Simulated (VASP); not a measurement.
# ErSi2 (P6/mmm) in VASP: further runs

ErSi2 is run at these levels: PBEsol+U; tasks: single point.

Program: VASP 6.6.1. These are calculated values, not measurements. Logs are shortened: lines on timing, memory, paths and dates and some standing lists are left out, and cuts for length are marked.

## 1. The cell of the first run

Symmetry: P6/mmm, No. 191, hexagonal system. The conventional cell has a = 4.070 Å, b = 4.070 Å, c = 3.862 Å, α = 90.00°, β = 90.00°, γ = 120.00°. Within 4.1 Å of Er (site symmetry 6/mmm) lie 12 Si at 3.04 Å and 8 Er at 3.86 to 4.07 Å. Within 3.1 Å of Si (site symmetry -6m2) lie 3 Si at 2.35 Å and 6 Er at 3.04 Å.

## 2. Single point, PBEsol+U, collinear spin, ferromagnetic start

Contents of POSCAR:

```
ErSi2
1.0
    4.0700706060      0.0000000000      0.0000000000
   -2.0350353030      3.5247845400      0.0000000000
    0.0000000000      0.0000000000      3.8615268000
Er Si
1 2
Direct
    0.0000000000      0.0000000000      0.0000000000
    0.3333333333      0.6666666667      0.5000000000
    0.6666666667      0.3333333333      0.5000000000
```

Contents of INCAR.step1:

```
SYSTEM = ErSi2
  PREC = Accurate
  ENCUT = 520
  EDIFF = 1E-6
  ISMEAR = -1
  SIGMA = 0.05
  LREAL = .False.
  LASPH = .True.
  NELM = 200
  ALGO = Normal
  ISIF = 2
  LWAVE = .False.
  LCHARG = .True.
  ISPIN = 2
  MAGMOM = 3 0 0
  LMAXMIX = 6
  LDAU = .True.
  LDAUTYPE = 2
  LDAUL = 3 -1
  LDAUU = 6 0
  LDAUJ = 0 0
  LDAUPRINT = 1
  GGA = PS
  NBANDS = 26
  GGA_COMPAT = .False.
  NEDOS = 2001
  LORBIT = 11
```

Contents of KPOINTS.step1:

```
regular mesh
0
Gamma
  8 8 7
  0 0 0
```

Contents of INCAR.step2:

```
SYSTEM = ErSi2
  PREC = Accurate
  ENCUT = 520
  EDIFF = 1E-6
  ISMEAR = -5
  SIGMA = 0.05
  LREAL = .False.
  LASPH = .True.
  NELM = 200
  ALGO = Normal
  ISIF = 2
  LWAVE = .False.
  LCHARG = .False.
  ISPIN = 2
  MAGMOM = 3 0 0
  LORBIT = 10
  LMAXMIX = 6
  LDAU = .True.
  LDAUTYPE = 2
  LDAUL = 3 -1
  LDAUU = 6 0
  LDAUJ = 0 0
  LDAUPRINT = 1
  GGA = PS
  NBANDS = 26
  NEDOS = 1001
  ICHARG = 11
  GGA_COMPAT = .False.
```

Contents of KPOINTS.step2:

```
regular mesh
0
Gamma
  12 12 11
  0 0 0
```

Potentials or basis: VASP PAW PBE potentials, release 64 (Er, Si).

Launch:

```sh
cat potpaw_PBE.64/Er/POTCAR potpaw_PBE.64/Si/POTCAR > POTCAR
cp INCAR.step1 INCAR
cp KPOINTS.step1 KPOINTS
mpirun -np 1 vasp_std > vasp.out
cp INCAR.step2 INCAR
cp KPOINTS.step2 KPOINTS
mpirun -np 1 vasp_std > vasp.out
```

OUTCAR:

```text
SYSTEM = ErSi2
   PREC = Accurate
   ENCUT = 520
   EDIFF = 1E-6
   ISMEAR = -5
   LREAL = .False.
   LASPH = .True.
   NELM = 200
   ISIF = 2
   ISPIN = 2
   LORBIT = 10
   GGA = PS
   ICHARG = 11

 ion  position               nearest neighbor table
   1  0.000  0.000  0.000-   2 3.04   3 3.04   2 3.04   3 3.04   3 3.04   3 3.04   2 3.04   2 3.04
                             3 3.04   3 3.04   2 3.04   2 3.04
   2  0.333  0.667  0.500-   3 2.35   3 2.35   3 2.35   1 3.04   1 3.04   1 3.04   1 3.04   1 3.04
                             1 3.04
   3  0.667  0.333  0.500-   2 2.35   2 2.35   2 2.35   1 3.04   1 3.04   1 3.04   1 3.04   1 3.04
                             1 3.04

  LATTYP: Found a hexagonal cell.
 ALAT       =     4.0700706060
 C/A-ratio  =     0.9487616245

  Lattice vectors:

 A1 = (   4.0700706060,   0.0000000000,   0.0000000000)
 A2 = (  -2.0350353030,   3.5247845400,   0.0000000000)
 A3 = (   0.0000000000,   0.0000000000,   3.8615268000)

Analysis of symmetry for initial positions (statically):
=====================================================================
 Subroutine PRICEL returns:
 Original cell was already a primitive cell.

 Routine SETGRP: Setting up the symmetry group for a
 hexagonal supercell.

 Subroutine GETGRP returns: Found 24 space group operations
 (whereof 24 operations were pure point group operations)
 out of a pool of 24 trial point group operations.

The static configuration has the point symmetry D_6h.

Analysis of symmetry for dynamics (positions and initial velocities):
=====================================================================
 Subroutine PRICEL returns:
 Original cell was already a primitive cell.

 Routine SETGRP: Setting up the symmetry group for a
 hexagonal supercell.

 Subroutine GETGRP returns: Found 24 space group operations
 (whereof 24 operations were pure point group operations)
 out of a pool of 24 trial point group operations.

The dynamic configuration has the point symmetry D_6h.

Analysis of structural, dynamic, and magnetic symmetry:
=====================================================================
 Subroutine PRICEL returns:
 Original cell was already a primitive cell.

 Routine SETGRP: Setting up the symmetry group for a
 hexagonal supercell.

 Subroutine GETGRP returns: Found 24 space group operations
 (whereof 24 operations were pure point group operations)
 out of a pool of 24 trial point group operations.

The overall configuration has the point symmetry D_6h.

 Subroutine INISYM returns: Found 24 space group operations
 (whereof 24 operations are pure point group operations),
 and found     1 'primitive' translations

----------------------------------------------------------------------------------------

                                     Primitive cell

  volume of cell :      55.3979

  direct lattice vectors                    reciprocal lattice vectors
[... 128 lines left out ...]
  energy-cutoff  :      520.00
  volume of cell :       55.40
 maximum number of plane-waves:      1509

atom =   1  type =  1  l = 3

 onsite density matrix

spin component  1

  0.9885 -0.0000  0.0000  0.0000  0.0000  0.0000 -0.0000
 -0.0000  0.9779 -0.0000  0.0000 -0.0000 -0.0000 -0.0000
  0.0000 -0.0000  0.9830 -0.0000 -0.0000  0.0000 -0.0000
  0.0000  0.0000 -0.0000  0.9874 -0.0000  0.0000 -0.0000
  0.0000 -0.0000 -0.0000 -0.0000  0.9830 -0.0000  0.0000
  0.0000 -0.0000  0.0000  0.0000 -0.0000  0.9779 -0.0000
 -0.0000 -0.0000 -0.0000 -0.0000  0.0000 -0.0000  0.9864

spin component  2

  0.0024 -0.0000  0.0000 -0.0000  0.0000 -0.0000 -0.0000
 -0.0000  0.8655 -0.0000  0.0000  0.0000 -0.0000  0.0000
  0.0000 -0.0000  0.9726 -0.0000 -0.0000 -0.0000 -0.0000
 -0.0000  0.0000 -0.0000  0.0018  0.0000  0.0000 -0.0000
  0.0000  0.0000 -0.0000  0.0000  0.9726  0.0000  0.0000
 -0.0000 -0.0000 -0.0000  0.0000  0.0000  0.8655  0.0000
 -0.0000  0.0000 -0.0000 -0.0000  0.0000  0.0000  0.9821

 occupancies and eigenvectors

  o =  0.0018  v =  0.0000  0.0000  0.0000  0.0000  0.0000  0.0000  0.0000  0.0000  0.0000  0.0000  1.0000 -0.0000 -0.0000 -0.0000      0.0000  0.0000  0.0000  0.0000  0.0000  0.0000  0.0000  0.0000  0.0000  0.0000  0.0000  0.0000  0.0000  0.0000
  o =  0.0024  v =  0.0000  0.0000  0.0000  0.0000  0.0000  0.0000  0.0000  1.0000  0.0000 -0.0000 -0.0000 -0.0000  0.0000  0.0000      0.0000  0.0000  0.0000  0.0000  0.0000  0.0000  0.0000  0.0000  0.0000  0.0000  0.0000  0.0000  0.0000  0.0000
  o =  0.8655  v =  0.0000  0.0000  0.0000  0.0000  0.0000  0.0000  0.0000 -0.0000  1.0000  0.0000  0.0000  0.0000  0.0040 -0.0000      0.0000  0.0000  0.0000  0.0000  0.0000  0.0000  0.0000  0.0000  0.0000  0.0000  0.0000  0.0000  0.0000  0.0000
  o =  0.8655  v =  0.0000  0.0000  0.0000  0.0000  0.0000  0.0000  0.0000  0.0000  0.0040  0.0000 -0.0000  0.0000 -1.0000 -0.0000      0.0000  0.0000  0.0000  0.0000  0.0000  0.0000  0.0000  0.0000  0.0000  0.0000  0.0000  0.0000  0.0000  0.0000
  o =  0.9726  v =  0.0000  0.0000  0.0000  0.0000  0.0000  0.0000  0.0000  0.0000 -0.0000  0.0000 -0.0000  1.0000  0.0000 -0.0000      0.0000  0.0000  0.0000  0.0000  0.0000  0.0000  0.0000  0.0000  0.0000  0.0000  0.0000  0.0000  0.0000  0.0000
  o =  0.9726  v =  0.0000  0.0000  0.0000  0.0000  0.0000  0.0000  0.0000  0.0000 -0.0000  1.0000 -0.0000 -0.0000 -0.0000  0.0000      0.0000  0.0000  0.0000  0.0000  0.0000  0.0000  0.0000  0.0000  0.0000  0.0000  0.0000  0.0000  0.0000  0.0000
  o =  0.9779  v = -0.0000 -0.0024 -0.0000 -0.0000 -0.0000  1.0000  0.0000  0.0000  0.0000  0.0000  0.0000  0.0000  0.0000  0.0000      0.0000  0.0000  0.0000  0.0000  0.0000  0.0000  0.0000  0.0000  0.0000  0.0000  0.0000  0.0000  0.0000  0.0000
  o =  0.9779  v =  0.0000  1.0000  0.0000 -0.0000  0.0000  0.0024 -0.0000  0.0000  0.0000  0.0000  0.0000  0.0000  0.0000  0.0000      0.0000  0.0000  0.0000  0.0000  0.0000  0.0000  0.0000  0.0000  0.0000  0.0000  0.0000  0.0000  0.0000  0.0000
  o =  0.9821  v =  0.0000  0.0000  0.0000  0.0000  0.0000  0.0000  0.0000 -0.0000 -0.0000 -0.0000 -0.0000  0.0000 -0.0000  1.0000      0.0000  0.0000  0.0000  0.0000  0.0000  0.0000  0.0000  0.0000  0.0000  0.0000  0.0000  0.0000  0.0000  0.0000
  o =  0.9830  v =  0.0000  0.0000 -0.0000  0.0000 -1.0000 -0.0000  0.0000  0.0000  0.0000  0.0000  0.0000  0.0000  0.0000  0.0000      0.0000  0.0000  0.0000  0.0000  0.0000  0.0000  0.0000  0.0000  0.0000  0.0000  0.0000  0.0000  0.0000  0.0000
  o =  0.9830  v = -0.0000 -0.0000  1.0000  0.0000 -0.0000  0.0000  0.0000  0.0000  0.0000  0.0000  0.0000  0.0000  0.0000  0.0000      0.0000  0.0000  0.0000  0.0000  0.0000  0.0000  0.0000  0.0000  0.0000  0.0000  0.0000  0.0000  0.0000  0.0000
  o =  0.9864  v = -0.0000 -0.0000  0.0000 -0.0000 -0.0000  0.0000 -1.0000  0.0000  0.0000  0.0000  0.0000  0.0000  0.0000  0.0000      0.0000  0.0000  0.0000  0.0000  0.0000  0.0000  0.0000  0.0000  0.0000  0.0000  0.0000  0.0000  0.0000  0.0000
  o =  0.9874  v =  0.0000 -0.0000  0.0000 -1.0000 -0.0000 -0.0000  0.0000  0.0000  0.0000  0.0000  0.0000  0.0000  0.0000  0.0000      0.0000  0.0000  0.0000  0.0000  0.0000  0.0000  0.0000  0.0000  0.0000  0.0000  0.0000  0.0000  0.0000  0.0000
  o =  0.9885  v =  1.0000 -0.0000  0.0000  0.0000  0.0000  0.0000 -0.0000  0.0000  0.0000  0.0000  0.0000  0.0000  0.0000  0.0000      0.0000  0.0000  0.0000  0.0000  0.0000  0.0000  0.0000  0.0000  0.0000  0.0000  0.0000  0.0000  0.0000  0.0000

 number of electron      30.0000013 magnetization       2.0937319

 Free energy of the ion-electron system (eV)
  ---------------------------------------------------
  ext. energy  EPLUGINS =         0.00000000
  ---------------------------------------------------
  free energy    TOTEN  =       -17.12972249 eV

  energy without entropy =      -17.12972249  energy(sigma->0) =      -17.12972249

 E-fermi :   6.2346     XC(G=0): -11.0859

 val. band max:        6.3703549630   @ k =   0.0833   0.0833   0.1818
 cond. band min:       6.1737100069   @ k =   0.0000   0.0000   0.3636
 fundamental gap:     -0.1966449561
 Fermi energy:         6.2345506315

 spin component 1

 k-point     1 :       0.0000    0.0000    0.0000
  band No.  band energies     occupation
      1     -41.4544      1.00000
      2     -15.8041      1.00000
      3     -15.8041      1.00000
      4     -15.6706      1.00000
      5      -5.7288      1.00000
      6       2.4375      1.00000
[... 1385 lines left out ...]
     25      13.7451      0.00000
     26      17.2950      0.00000

 [... further k-points ...]

------------------------ aborting loop because EDIFF is reached ----------------------------------------

  FORCE on cell =-STRESS in cart. coord.  units (eV):
  Direction    XX          YY          ZZ          XY          YZ          ZX
  --------------------------------------------------------------------------------------
  -------------------------------------------------------------------------------------
  Total       -0.7310178     -0.7310178      0.4566859      0.0000000      0.0000000      0.0000000
  in kB      -21.1419466    -21.1419466     13.2079246      0.0000000      0.0000000      0.0000000
  external PRESSURE =      -9.6919896 kB  Pullay stress =       0.0000000 kB

 VOLUME and BASIS-vectors are now :
 -----------------------------------------------------------------------------
  energy-cutoff  :      520.00
  volume of cell :       55.40
      direct lattice vectors                 reciprocal lattice vectors
     4.070070606  0.000000000  0.000000000     0.245695983  0.141852642  0.000000000
    -2.035035303  3.524784540  0.000000000     0.000000000  0.283705284  0.000000000
     0.000000000  0.000000000  3.861526800     0.000000000  0.000000000  0.258964925

 POSITION                                       TOTAL-FORCE (eV/Angst)
 -----------------------------------------------------------------------------------
      0.00000      0.00000      0.00000        -0.000000      0.000000      0.000000
     -0.00000      2.34986      1.93076         0.000000      0.000000      0.000000
      2.03504      1.17493      1.93076        -0.000000     -0.000000      0.000000
 -----------------------------------------------------------------------------------
    total drift:                               -0.000000      0.000000     -0.000000

  FREE ENERGIE OF THE ION-ELECTRON SYSTEM (eV)
  ---------------------------------------------------
  free  energy   TOTEN  =       -17.1297224910 eV

  energy  without entropy=      -17.1297224910  energy(sigma->0) =      -17.12972249

 total charge

# of ion       s       p       d       f       tot
--------------------------------------------------
    1        2.053   5.785   0.448  11.541  19.827
    2        0.750   0.920   0.000   0.000   1.669
    3        0.750   0.920   0.000   0.000   1.669
--------------------------------------------------
tot          3.553   7.624   0.448  11.541  23.166

 magnetization (x)

# of ion       s       p       d       f       tot
--------------------------------------------------
    1       -0.001  -0.022   0.009   2.217   2.203
    2       -0.007  -0.016   0.000   0.000  -0.023
    3       -0.007  -0.016   0.000   0.000  -0.023
--------------------------------------------------
tot         -0.016  -0.053   0.009   2.217   2.157
```

It took 16 min on 1 thread of Oxide Virtual Turin-like, shared host; peak memory 0.35 GiB.

Results:

```yaml
Net_moment: 2.09 μB per cell
Site_moments: Er +2.20; Si -0.02 μB
Valence_electrons_inside_the_program's_atomic_spheres: Er 19.83; Si 1.67
```

Eigenvalues of the final occupation matrices:
```tsv
site	spin	trace	eigenvalues
site 1 f	1	6.88	0.98 0.98 0.98 0.98 0.99 0.99 0.99
site 1 f	2	4.66	0.00 0.00 0.87 0.87 0.97 0.97 0.98
```

Caveat: the magnetic or orbital state may not be the lowest; the PAW data sets were made with another functional, which shifts forces and pressure a little; spin-orbit coupling is left out, which moves the levels of the heavy elements. The state reached can hang on the start; a lower one may exist.

## 3. Single point, PBEsol+U, collinear spin, ferromagnetic start

POSCAR is that of step 2.

Contents of INCAR.step1:

```
PREC = Accurate ; ENCUT = 520
EDIFF = 1E-6 ; ISMEAR = -1
SIGMA = 0.05 ; LREAL = F
LASPH = T ; NELM = 200
ALGO = Normal ; ISIF = 2
LWAVE = F ; LCHARG = T
ISPIN = 2 ; MAGMOM = 3 0 0
LMAXMIX = 6 ; LDAU = T
LDAUTYPE = 2 ; LDAUL = 3 -1
LDAUU = 8 0 ; LDAUJ = 0 0
LDAUPRINT = 1 ; GGA = PS
NBANDS = 26 ; GGA_COMPAT = F
NEDOS = 2001 ; LORBIT = 11
```

Contents of KPOINTS.step1:

```
Automatic mesh
0
Gamma
  8 8 7
```

Contents of INCAR.step2:

```
PREC = Accurate ; ENCUT = 520
EDIFF = 1E-6 ; ISMEAR = -5
SIGMA = 0.05 ; LREAL = F
LASPH = T ; NELM = 200
ALGO = Normal ; ISIF = 2
LWAVE = F ; LCHARG = F
ISPIN = 2 ; MAGMOM = 3 0 0
LORBIT = 11 ; LMAXMIX = 6
LDAU = T ; LDAUTYPE = 2
LDAUL = 3 -1 ; LDAUU = 8 0
LDAUJ = 0 0 ; LDAUPRINT = 1
GGA = PS ; NBANDS = 26
NEDOS = 2001 ; ICHARG = 11
GGA_COMPAT = F
```

Contents of KPOINTS.step2:

```
Automatic mesh
0
Gamma
  12 12 11
```

Potentials or basis: VASP PAW PBE potentials, release 64 (Er, Si).

Launch:

```sh
cat potpaw_PBE.64/Er/POTCAR potpaw_PBE.64/Si/POTCAR > POTCAR
cp INCAR.step1 INCAR
cp KPOINTS.step1 KPOINTS
mpirun -np 1 vasp_std > vasp.out
cp INCAR.step2 INCAR
cp KPOINTS.step2 KPOINTS
mpirun -np 1 vasp_std > vasp.out
```

Run time: 25 min. Hardware: 1 thread of Oxide Virtual Turin-like, shared host; peak memory 0.34 GiB.

Results (log left out):

* Net moment: 2.06 μB per cell
* Site moments: Er +2.12; Si -0.01 μB
* Valence electrons inside the program's atomic spheres: Er 19.89; Si 1.67

Levels at points of the mesh, in eV from the Fermi level:
Spin up:
```csv
k point,band 13,band 14,band 15,band 16,band 17,band 18,band 19,band 20
"(0.00, 0.00, 0.00)",-2.49,-2.49,-1.29,-0.74,-0.50,1.60,1.60,4.58
"(0.50, 0.00, 0.00)",-2.45,-2.30,-2.18,-1.53,1.75,3.17,3.73,3.96
```
Spin down:
| k point | band 12 | band 13 | band 14 | band 15 | band 16 | band 17 |
| --- | --- | --- | --- | --- | --- | --- |
| (0.00, 0.00, 0.00) | -0.57 | -0.57 | -0.57 | -0.41 | 1.65 | 1.65 |
| (0.50, 0.00, 0.00) | -1.20 | -0.71 | -0.51 | 1.83 | 3.21 | 3.82 |

Eigenvalues of the final occupation matrices:
```csv
site,spin,trace,eigenvalues
site 1 f,1,6.88,0.98 0.98 0.98 0.98 0.98 0.99 0.99
site 1 f,2,4.76,0.00 0.00 0.91 0.91 0.97 0.97 0.98
```

Caveat: the magnetic or orbital state may not be the lowest; the PAW data sets were made with another functional, which shifts forces and pressure a little; spin-orbit coupling is left out, which moves the levels of the heavy elements.
